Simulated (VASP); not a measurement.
# LuB2Ru3 (P1) in VASP: single point with LDA+U

Aim: the single point of LuB2Ru3 with LDA+U.

Everything below comes from runs of VASP 6.6.1. Logs are shortened: lines on timing, memory, paths and dates and some standing lists are left out, and cuts for length are marked.

**1. The cell of the first run**

The typed cell holds 6 atoms: a = 5.459 Å, b = 5.459 Å, c = 3.027 Å, α = 90.00°, β = 90.00°, γ = 60.00°.

**2. Single point, LDA+U**

File INCAR:

```
SYSTEM = LuB2Ru3
ALGO     = Normal         ! electronic algorithm
EDIFF    = 1E-7           ! SCF threshold, eV
ENCUT    = 520            ! plane-wave cutoff, eV
GGA      = CA             ! functional
ISIF     = 2              ! what is computed and relaxed
ISMEAR   = 1              ! smearing method
LASPH    = .TRUE.         ! aspherical terms in the spheres
LCHARG   = .FALSE.        ! write CHGCAR
LDAU     = .TRUE.         ! DFT+U
LDAUJ    = 0 0 0        
LDAUL    = 2 -1 -1        ! shell
LDAUPRINT= 1            
LDAUTYPE = 2            
LDAUU    = 2 0 0          ! U, eV
LMAXMIX  = 4              ! l up to which the mixer works
LREAL    = .FALSE.        ! projectors in reciprocal space
LWAVE    = .FALSE.        ! write WAVECAR
NBANDS   = 46             ! bands
NELM     = 150            ! most SCF steps
PREC     = Accurate       ! precision mode
SIGMA    = 0.15           ! smearing width, eV
```

File KPOINTS:

```
k-points
0
G
  3 3 5
  0 0 0
```

File POSCAR:

```
LuB2Ru3
1.0
    2.7297080000      4.7279910000      0.0000000000
   -2.7297080000      4.7279910000      0.0000000000
    0.0000000000      0.0000000000      3.0273210000
Ru Lu B
3 1 2
Direct
    0.4996089584      0.5035441779      0.4851216637
    0.5002284821     -0.0041232654      0.5121914723
   -0.0046244519      0.4999525944      0.5028865456
    0.0057329345      0.0013914445      0.0023274704
    0.3218746041      0.3284965578     -0.0204051701
    0.6299899192      0.6549416723     -0.0191301154
```

Potentials or basis: VASP PAW PBE potentials, release 64 (Ru_pv, Lu, B).

Run with:

```bash
> cat potpaw_PBE.64/Ru_pv/POTCAR potpaw_PBE.64/Lu/POTCAR potpaw_PBE.64/B/POTCAR > POTCAR
> mpirun -np 1 vasp_std > vasp.out
```

OUTCAR:

```text
SYSTEM = LuB2Ru3
   EDIFF = 1E-7
   ENCUT = 520
   GGA = CA
   ISIF = 2
   ISMEAR = 1
   LASPH = .TRUE.
   LREAL = .FALSE.
   NELM = 150
   PREC = Accurate

 ion  position               nearest neighbor table
   1  0.500  0.504  0.485-   6 2.01   6 2.03   5 2.24   5 2.26   2 2.69   3 2.70   3 2.76   2 2.77
                             4 3.08   4 3.12   4 3.13   4 3.17
   2  0.500  0.996  0.512-   5 2.12   6 2.16   5 2.25   6 2.29   1 2.69   3 2.71   3 2.75   1 2.77
                             4 3.07   4 3.10   4 3.15   4 3.18
   3  0.995  0.500  0.503-   5 2.11   5 2.21   6 2.26   6 2.35   1 2.70   2 2.71   2 2.75   1 2.76
                             4 3.09   4 3.09   4 3.15   4 3.15
   4  0.006  0.001  0.002-   6 2.96   2 3.07   1 3.08   3 3.09   3 3.09   2 3.10   1 3.12   1 3.13
                             2 3.15   3 3.15   3 3.15   1 3.17   2 3.18
   5  0.322  0.328  0.980-   3 2.11   2 2.12   3 2.21   1 2.24   2 2.25   1 2.26
   6  0.630  0.655  0.981-   1 2.01   1 2.03   2 2.16   3 2.26   2 2.29   3 2.35   4 2.96

  LATTYP: Found a hexagonal cell.
 ALAT       =     5.4594143149
 C/A-ratio  =     0.5545138774

  Lattice vectors:

 A1 = (   2.7297080000,  -4.7279910000,   0.0000000000)
 A2 = (   2.7297080000,   4.7279910000,   0.0000000000)
 A3 = (   0.0000000000,   0.0000000000,   3.0273210000)

Analysis of symmetry for initial positions (statically):
=====================================================================
 Subroutine PRICEL returns:
 Original cell was already a primitive cell.

 Routine SETGRP: Setting up the symmetry group for a
 hexagonal supercell.

 Subroutine GETGRP returns: Found  1 space group operations
 (whereof  1 operations were pure point group operations)
 out of a pool of 24 trial point group operations.

The static configuration has the point symmetry C_1 .

Analysis of symmetry for dynamics (positions and initial velocities):
=====================================================================
 Subroutine PRICEL returns:
 Original cell was already a primitive cell.

 Routine SETGRP: Setting up the symmetry group for a
 hexagonal supercell.

 Subroutine GETGRP returns: Found  1 space group operations
 (whereof  1 operations were pure point group operations)
 out of a pool of 24 trial point group operations.

The dynamic configuration has the point symmetry C_1 .

 Subroutine INISYM returns: Found  1 space group operations
 (whereof  1 operations are pure point group operations),
 and found     1 'primitive' translations

----------------------------------------------------------------------------------------

                                     Primitive cell

  volume of cell :      78.1414

  direct lattice vectors                    reciprocal lattice vectors
     2.729708000  4.727991000  0.000000000     0.183169775  0.105753162  0.000000000
    -2.729708000  4.727991000  0.000000000    -0.183169775  0.105753162  0.000000000
     0.000000000  0.000000000  3.027321000     0.000000000  0.000000000  0.330325063

  length of vectors
     5.459414315  5.459414315  3.027321000     0.211506259  0.211506259  0.330325063

  position of ions in fractional coordinates (direct lattice)
     0.499608958  0.503544178  0.485121664
     0.500228482  0.995876735  0.512191472
     0.995375548  0.499952594  0.502886546
     0.005732935  0.001391445  0.002327470
     0.321874604  0.328496558  0.979594830
     0.629989919  0.654941672  0.980869885

  ion indices of the primitive-cell ions
   primitive index   ion index
                 1           1
                 2           2
                 3           3
                 4           4
                 5           5
                 6           6

[... 55 lines left out ...]
   dimension x,y,z NGXF=    84 NGYF=   84 NGZF=   48
   ions per type =               3   1   2
   NGX,Y,Z   is equivalent  to a cutoff of  12.79, 12.79, 13.18 a.u.
   NGXF,Y,Z  is equivalent  to a cutoff of  25.58, 25.58, 26.36 a.u.
 SYSTEM =  LuB2Ru3
   PREC   = accura    normal or accurate (medium, high low for compatibility)
   ISTART =      0    job   : 0-new  1-cont  2-samecut
   ICHARG =      2    charge: 1-file 2-atom 10-const
   ISPIN  =      1    spin polarized calculation?
   LNONCOLLINEAR =      F non collinear calculations
   LSORBIT =      F    spin-orbit coupling
   LASPH  =      T    aspherical Exc in radial PAW
   ENCUT  =  520.0 eV  38.22 Ry    6.18 a.u.  10.15 10.15  5.63*2*pi/ulx,y,z
   NELM   =    150;   NELMIN=  2; NELMDL= -5     # of ELM steps
   EDIFF  = 0.1E-06   stopping-criterion for ELM
   LREAL  =      F    real-space projection
   EDIFFG = 0.1E-05   stopping-criterion for IOM
   NSW    =      0    number of steps for IOM
   IBRION =     -1    ionic relax: 0-MD 1-quasi-New 2-CG
   NFREE  =      0    steps in history (QN), initial steepest desc. (CG)
   ISIF   =      2    stress and relaxation
   ISYM   =      2    0-nonsym 1-usesym 2-fastsym
   POTIM  = 0.5000    time-step for ionic-motion
   TEBEG  =    0.0;   TEEND  =   0.0 temperature during run
   PSTRESS=    0.0 pullay stress
   NELECT =      73.0000    total number of electrons
   NUPDOWN=      -1.0000    fix difference up-down
   EMIN   =  10.00;   EMAX   =-10.00  energy-range for DOS
   EFERMI =   0.00;   METHOD = LEGACY
   ISMEAR =     1;   SIGMA  =   0.15  broadening in eV -4-tet -1-fermi 0-gaus
   EFERMI_NEDOS =   21; number of points for ismear=-14 and -15
   IALGO  =     38    algorithm
   IMIX   =      4    mixing-type and parameters
     AMIX     =   0.40;   BMIX     =  1.00
     AMIX_MAG =   1.60;   BMIX_MAG =  1.00
  volume/ion in A,a.u.               =      13.02        87.89
  Fermi-wavevector in a.u.,A,eV,Ry     =   1.600376  3.024272 34.847285  2.561203
  Thomas-Fermi vector in A             =   2.697521
   LORBIT       =      0    0 simple, 1 ext, 2 COOP (PROOUT), +10 PAW based schemes
 LDA+U is selected, type is set to LDAUTYPE =  2
   angular momentum for each species LDAUL =     2   -1   -1
   U (eV)           for each species LDAUU =   2.0  0.0  0.0
   J (eV)           for each species LDAUJ =   0.0  0.0  0.0
   GGA     = CA    functional components
   LHFCALC =     F    Hartree Fock is set to
   AEXX    =    0.0000 exact exchange contribution
   IVDW    =     0    specifies the selected vdW correction
   LEPSILON=     F    determine dielectric tensor
   LRPA    =     F    only Hartree local field effects (RPA)
 non-spin polarized calculation
 Methfessel and Paxton  Order N= 1 SIGMA  =   0.15
  energy-cutoff  :      520.00
  volume of cell :       78.14
 maximum number of plane-waves:      2117
 NGX is ok and might be reduce to    42
   NGX = 21   NGY = 21   NGZ = 11

atom =   1  type =  1  l = 2

 onsite density matrix

spin component  1
[... 83 lines left out ...]
  o =  0.5073  v = -0.3430  0.0006  0.9196  0.0047 -0.1916  0.0000  0.0000  0.0000  0.0000  0.0000      0.0000  0.0000  0.0000  0.0000  0.0000  0.0000  0.0000  0.0000  0.0000  0.0000
  o =  0.5073  v =  0.0000  0.0000  0.0000  0.0000  0.0000 -0.3430  0.0006  0.9196  0.0047 -0.1916      0.0000  0.0000  0.0000  0.0000  0.0000  0.0000  0.0000  0.0000  0.0000  0.0000
  o =  0.5913  v = -0.5286 -0.0156 -0.0204 -0.0066  0.8484  0.0000  0.0000  0.0000  0.0000  0.0000      0.0000  0.0000  0.0000  0.0000  0.0000  0.0000  0.0000  0.0000  0.0000  0.0000
  o =  0.5913  v =  0.0000  0.0000  0.0000  0.0000  0.0000 -0.5286 -0.0156 -0.0204 -0.0066  0.8484      0.0000  0.0000  0.0000  0.0000  0.0000  0.0000  0.0000  0.0000  0.0000  0.0000
  o =  0.6374  v = -0.7688  0.0810 -0.3887  0.1230 -0.4859  0.0000  0.0000  0.0000  0.0000  0.0000      0.0000  0.0000  0.0000  0.0000  0.0000  0.0000  0.0000  0.0000  0.0000  0.0000
  o =  0.6374  v =  0.0000  0.0000  0.0000  0.0000  0.0000 -0.7688  0.0810 -0.3887  0.1230 -0.4859      0.0000  0.0000  0.0000  0.0000  0.0000  0.0000  0.0000  0.0000  0.0000  0.0000
  o =  0.6561  v =  0.0000  0.0000  0.0000  0.0000  0.0000 -0.1085 -0.5190 -0.0535 -0.8419 -0.0851      0.0000  0.0000  0.0000  0.0000  0.0000  0.0000  0.0000  0.0000  0.0000  0.0000
  o =  0.6561  v = -0.1085 -0.5190 -0.0535 -0.8419 -0.0851  0.0000  0.0000  0.0000  0.0000  0.0000      0.0000  0.0000  0.0000  0.0000  0.0000  0.0000  0.0000  0.0000  0.0000  0.0000
  o =  0.7073  v =  0.0000  0.0000  0.0000  0.0000  0.0000  0.0024 -0.8508 -0.0033  0.5254 -0.0101      0.0000  0.0000  0.0000  0.0000  0.0000  0.0000  0.0000  0.0000  0.0000  0.0000
  o =  0.7073  v =  0.0024 -0.8508 -0.0033  0.5254 -0.0101  0.0000  0.0000  0.0000  0.0000  0.0000      0.0000  0.0000  0.0000  0.0000  0.0000  0.0000  0.0000  0.0000  0.0000  0.0000

 number of electron      73.0000007 magnetization

 Free energy of the ion-electron system (eV)
  ---------------------------------------------------
  ext. energy  EPLUGINS =         0.00000000
  ---------------------------------------------------
  free energy    TOTEN  =       -47.39371623 eV

  energy without entropy =      -47.40601365  energy(sigma->0) =      -47.39781537

 E-fermi :   8.0923     XC(G=0): -13.2816

 val. band max:        8.0803032521   @ k =   0.3333   0.3333   0.4000
 cond. band min:       8.1345330910   @ k =  -0.3333   0.3333   0.0000
 fundamental gap:      0.0542298389
 Fermi energy:         8.0923041388

 k-point     1 :       0.0000    0.0000    0.0000
  band No.  band energies     occupation
      1     -47.3365      2.00000
      2     -34.5105      2.00000
      3     -33.9934      2.00000
      4     -33.9636      2.00000
      5     -33.8925      2.00000
      6     -33.7329      2.00000
[... 1116 lines left out ...]
     45      13.5004      0.00000
     46      14.1859      0.00000

------------------------ aborting loop because EDIFF is reached ----------------------------------------

  FORCE on cell =-STRESS in cart. coord.  units (eV):
  Direction    XX          YY          ZZ          XY          YZ          ZX
  --------------------------------------------------------------------------------------
  -------------------------------------------------------------------------------------
  Total       -5.8801579     -3.6316147     -4.4918641     -0.3265206      0.3358878      0.0837924
  in kB     -120.5641710    -74.4610307    -92.0992070     -6.6948344      6.8868950      1.7180428
  external PRESSURE =     -95.7081362 kB  Pullay stress =       0.0000000 kB

 VOLUME and BASIS-vectors are now :
 -----------------------------------------------------------------------------
  energy-cutoff  :      520.00
  volume of cell :       78.14
      direct lattice vectors                 reciprocal lattice vectors
     2.729708000  4.727991000  0.000000000     0.183169775  0.105753162  0.000000000
    -2.729708000  4.727991000  0.000000000    -0.183169775  0.105753162  0.000000000
     0.000000000  0.000000000  3.027321000     0.000000000  0.000000000  0.330325063

 POSITION                                       TOTAL-FORCE (eV/Angst)
 -----------------------------------------------------------------------------------
     -0.01074      4.74290      1.46862         0.171662     -2.294653     -0.141272
     -1.35298      7.07357      1.55057        -0.084454      0.481636     -0.566863
      1.35236      7.06990      1.52240        -0.235277      0.144460     -0.360070
      0.01185      0.03368      0.00705        -0.022001      0.036306     -0.024156
     -0.01808      3.07495      2.96555        -0.062079     -0.202509      0.640633
     -0.06811      6.07515      2.96941         0.232148      1.834760      0.451728
 -----------------------------------------------------------------------------------
    total drift:                               -0.000037     -0.000062     -0.000364

  FREE ENERGIE OF THE ION-ELECTRON SYSTEM (eV)
  ---------------------------------------------------
  free  energy   TOTEN  =       -47.3937162277 eV

  energy  without entropy=      -47.4060136488  energy(sigma->0) =      -47.39781537
```

It took 58 s on 1 thread of Intel Xeon 6975P-C (Granite Rapids), shared host; peak memory 0.22 GiB.

Results:

- Free energy: -47.3937 eV
- Pressure: -9.6 GPa
- Largest force: 2.305 eV/Å
- Band gap on the k mesh: zero (an odd number of electrons rules out a gap without spin polarisation)

Forces in eV/Å, atoms in the order of the input:
```
Ru   0.172 -2.295 -0.141
Ru  -0.084  0.482 -0.567
Ru  -0.235  0.144 -0.360
Lu  -0.022  0.036 -0.024
B   -0.062 -0.203  0.641
B    0.232  1.835  0.452
```

Levels at points of the mesh, in eV from the Fermi level:
```
           k point  band 33  band 34  band 35  band 36  band 37  band 38  band 39  band 40  band 41  band 42
(0.00, 0.00, 0.00)    -0.80    -0.68    -0.26    -0.18     0.14     0.34     1.13     2.10     2.42     3.57
```

Eigenvalues of the final occupation matrices:
```csv
site,spin,trace,eigenvalues
site 1 d,1,3.14,0.51 0.59 0.66 0.68 0.69
site 1 d,2,3.14,0.51 0.59 0.66 0.68 0.69
site 2 d,1,3.11,0.51 0.59 0.64 0.66 0.71
site 2 d,2,3.11,0.51 0.59 0.64 0.66 0.71
site 3 d,1,3.10,0.51 0.59 0.64 0.66 0.71
site 3 d,2,3.10,0.51 0.59 0.64 0.66 0.71
```

Caveat: the k points lie up to 0.44 Å⁻¹ apart, too coarse for converged energies and pressures of a metal; the PAW data sets were made with another functional, which shifts forces and pressure a little; spin-orbit coupling is left out, which moves the levels of the heavy elements; U without spin polarisation on a metal has little footing; the U is typed as a test and isn't derived for this compound.

The gap in the log of VASP goes by the Fermi energy; the results here count the filled bands.